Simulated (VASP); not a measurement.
# EuBPd3 (Pm-3m) in VASP: single point with r2SCAN+U

Aim: the single point of EuBPd3 with r2SCAN+U.

Everything below comes from runs of VASP 6.6.1. Logs are shortened: lines on timing, memory, paths and dates and some standing lists are left out, and cuts for length are marked.

## (1) The cell of the first run

Symmetry: Pm-3m, No. 221, cubic system. Conventional cell: a = 4.196 Å, b = 4.196 Å, c = 4.196 Å, α = 90.00°, β = 90.00°, γ = 90.00°. Within 3.9 Å of Eu (site symmetry m-3m) lie 12 Pd at 2.97 Å and 8 B at 3.63 Å. Within 2.8 Å of B (site symmetry m-3m) lie 6 Pd at 2.10 Å. Pd (site symmetry 4/mmm) has 2 B at 2.10 Å within 2.8 Å. Within 2.8 Å of Pd (site symmetry 4/mmm) lie 2 B at 2.10 Å.

## (2) Single point, r2SCAN+U, collinear spin, antiferromagnetic start

The input, POSCAR:

```
EuBPd3
1.0
    4.1960000000      0.0000000000      0.0000000000
    0.0000000000      8.3920000000      0.0000000000
    0.0000000000      4.1960000000      4.1960000000
Eu B Pd
2 2 6
Direct
    0.0000000000      0.0000000000      0.0000000000
    0.0000000000      0.5000000000      0.0000000000
    0.5000000000      0.0000000000      0.5000000000
    0.5000000000      0.5000000000      0.5000000000
    0.0000000000      0.0000000000      0.5000000000
    0.0000000000      0.5000000000      0.5000000000
    0.5000000000      0.7500000000      0.5000000000
    0.5000000000      0.2500000000      0.5000000000
    0.5000000000      0.2500000000      0.0000000000
    0.5000000000      0.7500000000      0.0000000000
```

The input, INCAR.step1:

```
PREC     = Accurate       # precision mode
ENCUT    = 520            # plane-wave cutoff, eV
ISMEAR   = -1             # smearing method
SIGMA    = 0.15           # smearing width, eV
LREAL    = False          # projectors in reciprocal space
LASPH    = True           # aspherical terms in the spheres
NELM     = 150            # most SCF steps
ISPIN    = 2              # spin polarisation
MAGMOM   = 7.51 -7.51 0 0 0 0 0 0 0 0 # initial moments
LMAXMIX  = 6              # l up to which the mixer works
LDAU     = True           # DFT+U
LDAUTYPE = 2            
LDAUL    = 3 -1 -1        # shell
LDAUU    = 3 0 0          # U, eV
LDAUJ    = 0 0 0        
NBANDS   = 65             # bands
NELECT   = 100.2        
GGA      = PE             # functional
ALGO     = Normal         # electronic algorithm
EDIFF    = 1E-4           # SCF threshold, eV
LWAVE    = True           # write WAVECAR
LCHARG   = False          # write CHGCAR
KPAR     = 4
```

The input, INCAR.step2:

```
PREC     = Accurate       # precision mode
ENCUT    = 520            # plane-wave cutoff, eV
EDIFF    = 1E-6           # SCF threshold, eV
ISMEAR   = -1             # smearing method
SIGMA    = 0.15           # smearing width, eV
LREAL    = False          # projectors in reciprocal space
LASPH    = True           # aspherical terms in the spheres
NELM     = 150            # most SCF steps
ALGO     = Normal         # electronic algorithm
ISIF     = 2              # what is computed and relaxed
LWAVE    = False          # write WAVECAR
LCHARG   = True           # write CHGCAR
ISPIN    = 2              # spin polarisation
MAGMOM   = 7.51 -7.51 0 0 0 0 0 0 0 0 # initial moments
LORBIT   = 11             # projections on sites
LMAXMIX  = 6              # l up to which the mixer works
LDAU     = True           # DFT+U
LDAUTYPE = 2            
LDAUL    = 3 -1 -1        # shell
LDAUU    = 3 0 0          # U, eV
LDAUJ    = 0 0 0        
LDAUPRINT= 1            
METAGGA  = R2SCAN         # meta-GGA
LMIXTAU  = True         
LVHAR    = True         
NBANDS   = 65             # bands
NELECT   = 100.2        
ISTART   = 1            
KPAR     = 4
```

The input, KPOINTS:

```
regular mesh
0
Gamma
  8 4 8
```

Potentials or basis: VASP PAW PBE potentials, release 64 (Eu, B, Pd).

Command:

```
$ cat potpaw_PBE.64/Eu/POTCAR potpaw_PBE.64/B/POTCAR potpaw_PBE.64/Pd/POTCAR > POTCAR
$ cp INCAR.step1 INCAR
$ mpirun -np 4 vasp_std > vasp.out
$ cp INCAR.step2 INCAR
$ mpirun -np 4 vasp_std > vasp.out
```

OUTCAR:

```text
PREC = Accurate
   ENCUT = 520
   EDIFF = 1E-6
   ISMEAR = -1
   LREAL = False
   LASPH = True
   NELM = 150
   ISIF = 2
   ISPIN = 2
   LORBIT = 11
   METAGGA = R2SCAN
   NELECT = 100.2
   ISTART = 1

 ion  position               nearest neighbor table
   1  0.000  0.000  0.000-   5 2.97   7 2.97   9 2.97  10 2.97   5 2.97   6 2.97   8 2.97   6 2.97
                             7 2.97   9 2.97  10 2.97   8 2.97
   2  0.000  0.500  0.000-   6 2.97   8 2.97   9 2.97  10 2.97   5 2.97   6 2.97   7 2.97   5 2.97
                             8 2.97   9 2.97  10 2.97   7 2.97
   3  0.500  0.000  0.500-   5 2.10   7 2.10   8 2.10  10 2.10   9 2.10   5 2.10
   4  0.500  0.500  0.500-   6 2.10   7 2.10   8 2.10   9 2.10  10 2.10   6 2.10
   5  0.000  0.000  0.500-   3 2.10   3 2.10   7 2.97   8 2.97  10 2.97   1 2.97   2 2.97   9 2.97
                             2 2.97   1 2.97   7 2.97   8 2.97  10 2.97   9 2.97
   6  0.000  0.500  0.500-   4 2.10   4 2.10   7 2.97   8 2.97   9 2.97   1 2.97   2 2.97  10 2.97
                             1 2.97   2 2.97   7 2.97   8 2.97   9 2.97  10 2.97
   7  0.500  0.750  0.500-   3 2.10   4 2.10   2 2.97   5 2.97   6 2.97  10 2.97   1 2.97   9 2.97
                            10 2.97   9 2.97   2 2.97   5 2.97   6 2.97   1 2.97
   8  0.500  0.250  0.500-   3 2.10   4 2.10   1 2.97   5 2.97   6 2.97   9 2.97   2 2.97   9 2.97
                            10 2.97  10 2.97   1 2.97   5 2.97   6 2.97   2 2.97
   9  0.500  0.250  0.000-   3 2.10   4 2.10   1 2.97   5 2.97   8 2.97   2 2.97   6 2.97   7 2.97
                             8 2.97   7 2.97   1 2.97   2 2.97   5 2.97   6 2.97
  10  0.500  0.750  0.000-   4 2.10   3 2.10   1 2.97   6 2.97   7 2.97   2 2.97   5 2.97   7 2.97
                             8 2.97   8 2.97   1 2.97   2 2.97   6 2.97   5 2.97

  LATTYP: Found a simple tetragonal cell.
 ALAT       =     5.9340401077
 C/A-ratio  =     0.7071067812

  Lattice vectors:

 A1 = (   0.0000000000,   4.1960000000,  -4.1960000000)
 A2 = (   0.0000000000,   4.1960000000,   4.1960000000)
 A3 = (   4.1960000000,   0.0000000000,   0.0000000000)

Analysis of symmetry for initial positions (statically):
=====================================================================
 Subroutine PRICEL returns following result:

  LATTYP: Found a simple cubic cell.
 ALAT       =     4.1960000000
[... 12 lines left out ...]
 Subroutine GETGRP returns: Found 16 space group operations
 (whereof 16 operations were pure point group operations)
 out of a pool of 16 trial point group operations.
[... 286 lines left out ...]
  ---------------------------------------------------
  free energy    TOTEN  =      -233.78090169 eV

  energy without entropy =     -233.22856850  energy(sigma->0) =     -233.50473509

 E-fermi :   8.8009     XC(G=0): -13.4701

 val. band max:        8.7899653328   @ k =   0.3750   0.0000   0.3750
 cond. band min:       8.8018118179   @ k =   0.2500   0.0000   0.0000
 fundamental gap:      0.0118464851
 Fermi energy:         8.8009001630

 spin component 1

 k-point     1 :       0.0000    0.0000    0.0000
  band No.  band energies     occupation
      1     -33.2645      1.00000
      2     -29.6373      1.00000
      3     -11.6527      1.00000
      4     -11.6526      1.00000
      5     -11.5858      1.00000
      6      -9.1855      1.00000
[... 3113 lines left out ...]
     61      14.0585      0.00000
     62      14.8650      0.00000

 [... further k-points ...]

 [bands above 62 left out]

------------------------ aborting loop because EDIFF is reached ----------------------------------------

  FORCE on cell =-STRESS in cart. coord.  units (eV):
  Direction    XX          YY          ZZ          XY          YZ          ZX
  --------------------------------------------------------------------------------------
  -------------------------------------------------------------------------------------
  Total       18.8375269     18.9343775     18.9343775      0.0000000      0.0000000      0.0000000
  in kB      204.2669164    205.3171271    205.3171271      0.0000000      0.0000000      0.0000000
  external PRESSURE =     204.9670568 kB  Pullay stress =       0.0000000 kB

 VOLUME and BASIS-vectors are now :
 -----------------------------------------------------------------------------
  energy-cutoff  :      520.00
  volume of cell :      147.75
      direct lattice vectors                 reciprocal lattice vectors
     4.196000000  0.000000000  0.000000000     0.238322212  0.000000000  0.000000000
     0.000000000  8.392000000  0.000000000     0.000000000  0.119161106 -0.119161106
     0.000000000  4.196000000  4.196000000     0.000000000  0.000000000  0.238322212

 POSITION                                       TOTAL-FORCE (eV/Angst)
 -----------------------------------------------------------------------------------
      0.00000      0.00000      0.00000        -0.000000      0.000000     -0.000000
      0.00000      4.19600      0.00000        -0.000000     -0.000000      0.000000
      2.09800      2.09800      2.09800        -0.000000     -0.000000     -0.000000
      2.09800      6.29400      2.09800        -0.000000      0.000000     -0.000000
      0.00000      2.09800      2.09800        -0.000000      0.000000     -0.000000
      0.00000      6.29400      2.09800        -0.000000      0.000000     -0.000000
      2.09800      8.39200      2.09800         0.000000     -0.000000     -0.000000
      2.09800      4.19600      2.09800         0.000000      0.000000     -0.000000
      2.09800      2.09800      0.00000         0.000000      0.000000      0.000000
      2.09800      6.29400      0.00000         0.000000     -0.000000     -0.000000
 -----------------------------------------------------------------------------------
    total drift:                                0.000000     -0.000000      0.000000

  FREE ENERGIE OF THE ION-ELECTRON SYSTEM (eV)
  ---------------------------------------------------
  free  energy   TOTEN  =      -233.7809016878 eV

  energy  without entropy=     -233.2285684979  energy(sigma->0) =     -233.50473509

 total charge

# of ion       s       p       d       f       tot
--------------------------------------------------
    1        2.080   5.826   0.405   6.701  15.012
    2        2.080   5.826   0.405   6.701  15.012
    3        0.744   1.123   0.000   0.000   1.868
    4        0.744   1.123   0.000   0.000   1.868
    5        0.591   0.568   8.640   0.000   9.800
    6        0.591   0.568   8.640   0.000   9.800
    7        0.591   0.568   8.640   0.000   9.799
    8        0.591   0.568   8.640   0.000   9.799
    9        0.591   0.568   8.640   0.000   9.799
   10        0.591   0.568   8.640   0.000   9.799
--------------------------------------------------
tot          9.196  17.307  52.650  13.403  92.556

 magnetization (x)

# of ion       s       p       d       f       tot
--------------------------------------------------
    1       -0.015  -0.173   0.076   6.659   6.547
    2        0.015   0.173  -0.076  -6.659  -6.547
    3        0.000   0.000   0.000   0.000   0.000
    4        0.000   0.000   0.000   0.000   0.000
    5        0.000   0.000   0.000   0.000   0.000
    6        0.000   0.000   0.000   0.000   0.000
    7        0.000   0.000   0.000   0.000   0.000
    8        0.000   0.000   0.000   0.000   0.000
    9        0.000   0.000   0.000   0.000   0.000
   10        0.000   0.000   0.000   0.000   0.000
--------------------------------------------------
tot          0.000  -0.000   0.000   0.000  -0.000
```

OUTCAR.step1:

```text
PREC = Accurate
   ENCUT = 520
   ISMEAR = -1
   LREAL = False
   LASPH = True
   NELM = 150
[... 3430 lines left out ...]
      2.09800      4.19600      2.09800         0.000000      0.000000      0.000000
      2.09800      2.09800      0.00000         0.000000      0.000000      0.000000
      2.09800      6.29400      0.00000         0.000000     -0.000000     -0.000000
 -----------------------------------------------------------------------------------
    total drift:                                0.000000     -0.000000      0.000000

  FREE ENERGIE OF THE ION-ELECTRON SYSTEM (eV)
  ---------------------------------------------------
  free  energy   TOTEN  =       -69.1350990246 eV

  energy  without entropy=      -68.5213628373  energy(sigma->0) =      -68.82823093
```

It took 20 min on 4 MPI ranks of Intel Xeon Platinum 8488C (Sapphire Rapids), shared host; peak memory 0.88 GiB.

Results:

| Quantity | Value |
| --- | --- |
| Free energy | -233.7809 eV |
| Net moment | 0.00 μB per cell |
| Site moments | Eu +6.55, -6.55; B +0.00; Pd +0.00 μB |
| Valence electrons inside the program's atomic spheres | Eu 15.01; B 1.87; Pd 9.80 |

Eigenvalues of the final occupation matrices:
| site | spin | trace | eigenvalues |
| --- | --- | --- | --- |
| site 1 f | 1 | 6.69 | 0.93 0.93 0.94 0.97 0.97 0.97 0.98 |
| site 1 f | 2 | 0.02 | 0.00 0.00 0.00 0.00 0.00 0.00 0.00 |
| site 2 f | 1 | 0.02 | 0.00 0.00 0.00 0.00 0.00 0.00 0.00 |
| site 2 f | 2 | 6.69 | 0.93 0.93 0.94 0.97 0.97 0.97 0.98 |

Caveat: the cell carries a net charge on a neutralising background, which shifts energy and pressure; the cell is charged against a uniform background, so pressure and absolute levels hang on convention; the antiferromagnetic order is the one typed at the start, and another may lie lower; the PAW data sets were made with another functional, which shifts forces and pressure a little; spin-orbit coupling is left out, which moves the levels of the heavy elements.
